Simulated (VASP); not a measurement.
MnCo:

```xyz
2
Lattice="2.8536 0.0000 0.0000 0.0000 2.8536 0.0000 0.0000 0.0000 2.8536" Properties=species:S:1:pos:R:3 pbc="T T T"
Co    1.4268    1.4268    1.4268
Mn    0.0000    0.0000    0.0000
```

The cell comes from a database or a generator and needn't be the stable form of this composition.

Base run:

| Item | Value |
| --- | --- |
| Program | VASP 6.6.1 |
| Functional | AM05 |
| Potentials or basis | VASP PAW PBE potentials, release 64 (Co, Mn_pv) |
| Cutoff | 520 eV |
| k mesh | 7 × 7 × 7 |
| Occupations | fermi-dirac, width 0.05 eV |
| Spin | collinear spin, ferromagnetic start |
| Starting moments | [2.0, 4.0] μB |

Its results: net moment 4.03 μB per cell.

Question: The run is repeated on the same cell with these changes: functional from AM05 to SCAN. What comes out?

Answer: Net moment 4.17 μB per cell; site moments Co +1.07; Mn +3.10 μB.

Wall-clock times with 2 atoms in the input: AM05 band structure, 87 s; SCAN band structure, 3.6 min. They ran on one MPI rank of Intel Xeon Platinum 8259CL (Skylake/Cascade Lake). Each time covers all that its run computed. The hosts were shared, so the times are rough.
